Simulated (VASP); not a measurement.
# TiPd3 (P1) in VASP: further runs, part 2 of 2

VASP 6.6.1. Earlier steps stand in the parts before.

**3. Single point, PBEsol**

Contents of INCAR:

```
PREC     = Accurate       # precision mode
ENCUT    = 520            # plane-wave cutoff, eV
EDIFF    = 1E-6           # SCF threshold, eV
ISMEAR   = -1             # smearing method
SIGMA    = 0.1            # smearing width, eV
LREAL    = False          # projectors in reciprocal space
LASPH    = True           # aspherical terms in the spheres
NELM     = 80             # most SCF steps
ALGO     = Normal         # electronic algorithm
ISIF     = 2              # what is computed and relaxed
LWAVE    = False          # write WAVECAR
LCHARG   = False          # write CHGCAR
GGA      = PS             # functional
NBANDS   = 29             # bands
```

Contents of KPOINTS:

```
regular mesh
0
Gamma
  4 4 4
```

Contents of POSCAR:

```
TiPd3
1.0
    3.8439100000     -0.0279700000      0.0426600000
   -0.0279700000      3.8583200000      0.0259900000
    0.0426600000      0.0259900000      3.9558900000
Ti Pd
1 3
Direct
    0.9943804836      0.0055172893      0.9982224238
    0.9963900000      0.4975000000      0.5136600000
    0.4996400000      0.9959800000      0.4965300000
    0.5107100000      0.5031000000      0.9963000000
```

Potentials or basis: VASP PAW PBE potentials, release 64 (Ti_sv, Pd).

Run with:

```console
> cat potpaw_PBE.64/Ti_sv/POTCAR potpaw_PBE.64/Pd/POTCAR > POTCAR
> mpirun -np 1 vasp_std > vasp.out
```

OUTCAR:

```text
PREC = Accurate
   ENCUT = 520
   EDIFF = 1E-6
   ISMEAR = -1
   LREAL = False
   LASPH = True
   NELM = 80
   ISIF = 2
   GGA = PS

 ion  position               nearest neighbor table
   1  0.994  0.006  0.998-   4 2.67   2 2.68   4 2.69   3 2.71   4 2.74   3 2.75   2 2.76   3 2.78
                             4 2.79   3 2.80   2 2.80   2 2.81
   2  0.996  0.498  0.514-   4 2.64   1 2.68   3 2.70   3 2.71   3 2.73   3 2.76   1 2.76   4 2.78
                             4 2.80   1 2.80   1 2.81   4 2.81
   3  0.500  0.996  0.497-   2 2.70   2 2.71   1 2.71   4 2.73   2 2.73   1 2.75   2 2.76   4 2.76
                             4 2.76   1 2.78   1 2.80   4 2.80
   4  0.511  0.503  0.996-   2 2.64   1 2.67   1 2.69   3 2.73   1 2.74   3 2.76   3 2.76   2 2.78
                             1 2.79   2 2.80   3 2.80   2 2.81

  LATTYP: Found a triclinic cell.
 ALAT       =     5.4071889211
 B/A-ratio  =     0.7109513879
 C/A-ratio  =     1.0287570184
 COS(alpha) =     0.0055035554
 COS(beta)  =     0.5055999700
 COS(gamma) =     0.7006407614

  Lattice vectors:

 A1 = (  -3.8159400000,  -3.8303500000,  -0.0686500000)
 A2 = (  -3.8439100000,   0.0279700000,  -0.0426600000)
 A3 = (  -0.0146900000,  -3.8843100000,  -3.9818800000)

Analysis of symmetry for initial positions (statically):
=====================================================================
 Subroutine PRICEL returns:
 Original cell was already a primitive cell.

 Routine SETGRP: Setting up the symmetry group for a
 triclinic supercell.

 Subroutine GETGRP returns: Found  1 space group operations
 (whereof  1 operations were pure point group operations)
 out of a pool of  2 trial point group operations.

The static configuration has the point symmetry C_1 .

Analysis of symmetry for dynamics (positions and initial velocities):
=====================================================================
 Subroutine PRICEL returns:
 Original cell was already a primitive cell.

 Routine SETGRP: Setting up the symmetry group for a
 triclinic supercell.
[... 124 lines left out ...]
   ISMEAR =    -1;   SIGMA  =   0.10  broadening in eV -4-tet -1-fermi 0-gaus
   EFERMI_NEDOS =   21; number of points for ismear=-14 and -15
   IALGO  =     38    algorithm
   IMIX   =      4    mixing-type and parameters
     AMIX     =   0.40;   BMIX     =  1.00
     AMIX_MAG =   1.60;   BMIX_MAG =  1.00
  volume/ion in A,a.u.               =      14.66        98.96
  Fermi-wavevector in a.u.,A,eV,Ry     =   1.464595  2.767683 29.185023  2.145039
  Thomas-Fermi vector in A             =   2.580552
   LORBIT       =      0    0 simple, 1 ext, 2 COOP (PROOUT), +10 PAW based schemes
   GGA     = PS    functional components
   LHFCALC =     F    Hartree Fock is set to
   AEXX    =    0.0000 exact exchange contribution
   IVDW    =     0    specifies the selected vdW correction
   LEPSILON=     F    determine dielectric tensor
   LRPA    =     F    only Hartree local field effects (RPA)
 non-spin polarized calculation
  energy-cutoff  :      520.00
  volume of cell :       58.66
 maximum number of plane-waves:      1592
 NGX is ok and might be reduce to    30
   NGX = 15   NGY = 15   NGZ = 15

 number of electron      41.9999998 magnetization

 Free energy of the ion-electron system (eV)
  ---------------------------------------------------
  ext. energy  EPLUGINS =         0.00000000
  ---------------------------------------------------
  free energy    TOTEN  =       -28.85832606 eV

  energy without entropy =      -28.81035351  energy(sigma->0) =      -28.83433979

 E-fermi :  10.6016     XC(G=0): -13.1915

 val. band max:       10.5668377987   @ k =   0.5000  -0.0000  -0.0000
 cond. band min:      10.6324880502   @ k =   0.5000   0.5000   0.5000
 fundamental gap:      0.0656502516
 Fermi energy:        10.6015922397

 k-point     1 :       0.0000    0.0000    0.0000
  band No.  band energies     occupation
      1     -47.1903      2.00000
      2     -23.5043      2.00000
      3     -23.4972      2.00000
      4     -23.4937      2.00000
      5       2.7234      2.00000
      6       4.4947      2.00000
[... 757 lines left out ...]
     28      14.5497      0.00000
     29      18.9126      0.00000

 [... further k-points ...]
[... 5 lines left out ...]
  --------------------------------------------------------------------------------------
  -------------------------------------------------------------------------------------
  Total       -0.2835844     -0.5266600     -1.5666479      0.6445226     -0.5370210     -1.0113799
  in kB       -7.7458991    -14.3853307    -42.7918335     17.6046596    -14.6683323    -27.6250961
  external PRESSURE =     -21.6410211 kB  Pullay stress =       0.0000000 kB

 VOLUME and BASIS-vectors are now :
 -----------------------------------------------------------------------------
  energy-cutoff  :      520.00
  volume of cell :       58.66
      direct lattice vectors                 reciprocal lattice vectors
     3.843910000 -0.027970000  0.042660000     0.260196915  0.001905223 -0.002818460
    -0.027970000  3.858320000  0.025990000     0.001905223  0.259205583 -0.001723514
     0.042660000  0.025990000  3.955890000    -0.002818460 -0.001723514  0.252829333

 POSITION                                       TOTAL-FORCE (eV/Angst)
 -----------------------------------------------------------------------------------
      3.86474      0.01942      3.99142         0.128911     -0.067103      0.066369
      3.83803      1.90500      2.08742         0.406780      0.013040     -0.500883
      1.91390      3.84174      2.01142        -0.073232      0.180476     -0.009579
      1.99155      1.95273      3.97612        -0.462460     -0.126414      0.444093
 -----------------------------------------------------------------------------------
    total drift:                                0.000160     -0.000070     -0.000203

  FREE ENERGIE OF THE ION-ELECTRON SYSTEM (eV)
  ---------------------------------------------------
  free  energy   TOTEN  =       -28.8583260595 eV

  energy  without entropy=      -28.8103535106  energy(sigma->0) =      -28.83433979
```

stdout:

```text
POSCAR found type information on POSCAR TiPd
 POSCAR found :  2 types and       4 ions
 scaLAPACK will be used
 -----------------------------------------------------------------------------
|                                                                             |
|                                                                             |
|     You enforced a specific xc type in the INCAR file but a different       |
|     I HOPE YOU KNOW WHAT YOU ARE DOING!                                     |
|                                                                             |
 -----------------------------------------------------------------------------

 LDA part: xc-table for (Slater+PW92), standard interpolation
 POSCAR, INCAR and KPOINTS ok, starting setup
 FFT: planning ... GRIDC
 FFT: planning ... GRID_SOFT
 FFT: planning ... GRID
 WAVECAR not read
 entering main loop
```

It took 95 s on 1 thread of AMD EPYC 7R13, shared host; peak memory 0.17 GiB.

Results:

* Free energy: -28.8583 eV
* Pressure: -2.2 GPa
* Largest force: 0.654 eV/Å
* Band gap on the k mesh: none (metal or under the smearing width)

Forces in eV/Å, atoms in the order of the input:
```
Ti   0.129 -0.067  0.066
Pd   0.407  0.013 -0.501
Pd  -0.073  0.180 -0.010
Pd  -0.462 -0.126  0.444
```

Stress tensor (GPa, compression positive):
```
-0.77  1.76 -2.76
 1.76 -1.44 -1.47
-2.76 -1.47 -4.28
```

Levels at points of the mesh, in eV from the Fermi level:
```csv
k point,band 19,band 20,band 21,band 22,band 23,band 24
"(0.00, 0.00, 0.00)",-0.50,-0.32,1.25,1.29,1.87,1.89
"(0.50, 0.00, 0.00)",-2.14,-1.52,-0.53,-0.03,0.04,0.67
"(0.00, 0.50, 0.00)",-2.22,-1.49,-0.54,-0.04,0.11,0.68
"(0.50, 0.50, 0.00)",-2.19,-1.96,-1.91,0.38,0.44,0.69
"(0.00, 0.00, 0.50)",-2.18,-1.34,-0.32,0.07,0.14,0.68
"(0.50, 0.00, 0.50)",-2.29,-2.05,-1.96,0.33,0.44,0.63
"(0.00, 0.50, 0.50)",-2.30,-2.06,-1.98,0.35,0.41,0.62
"(0.50, 0.50, 0.50)",-0.76,0.03,0.07,0.16,0.43,1.03
```

Caveat: the k mesh is coarse (spacing up to 0.41 Å⁻¹), so the values aren't converged; the PAW data sets were made with another functional, which shifts forces and pressure a little.
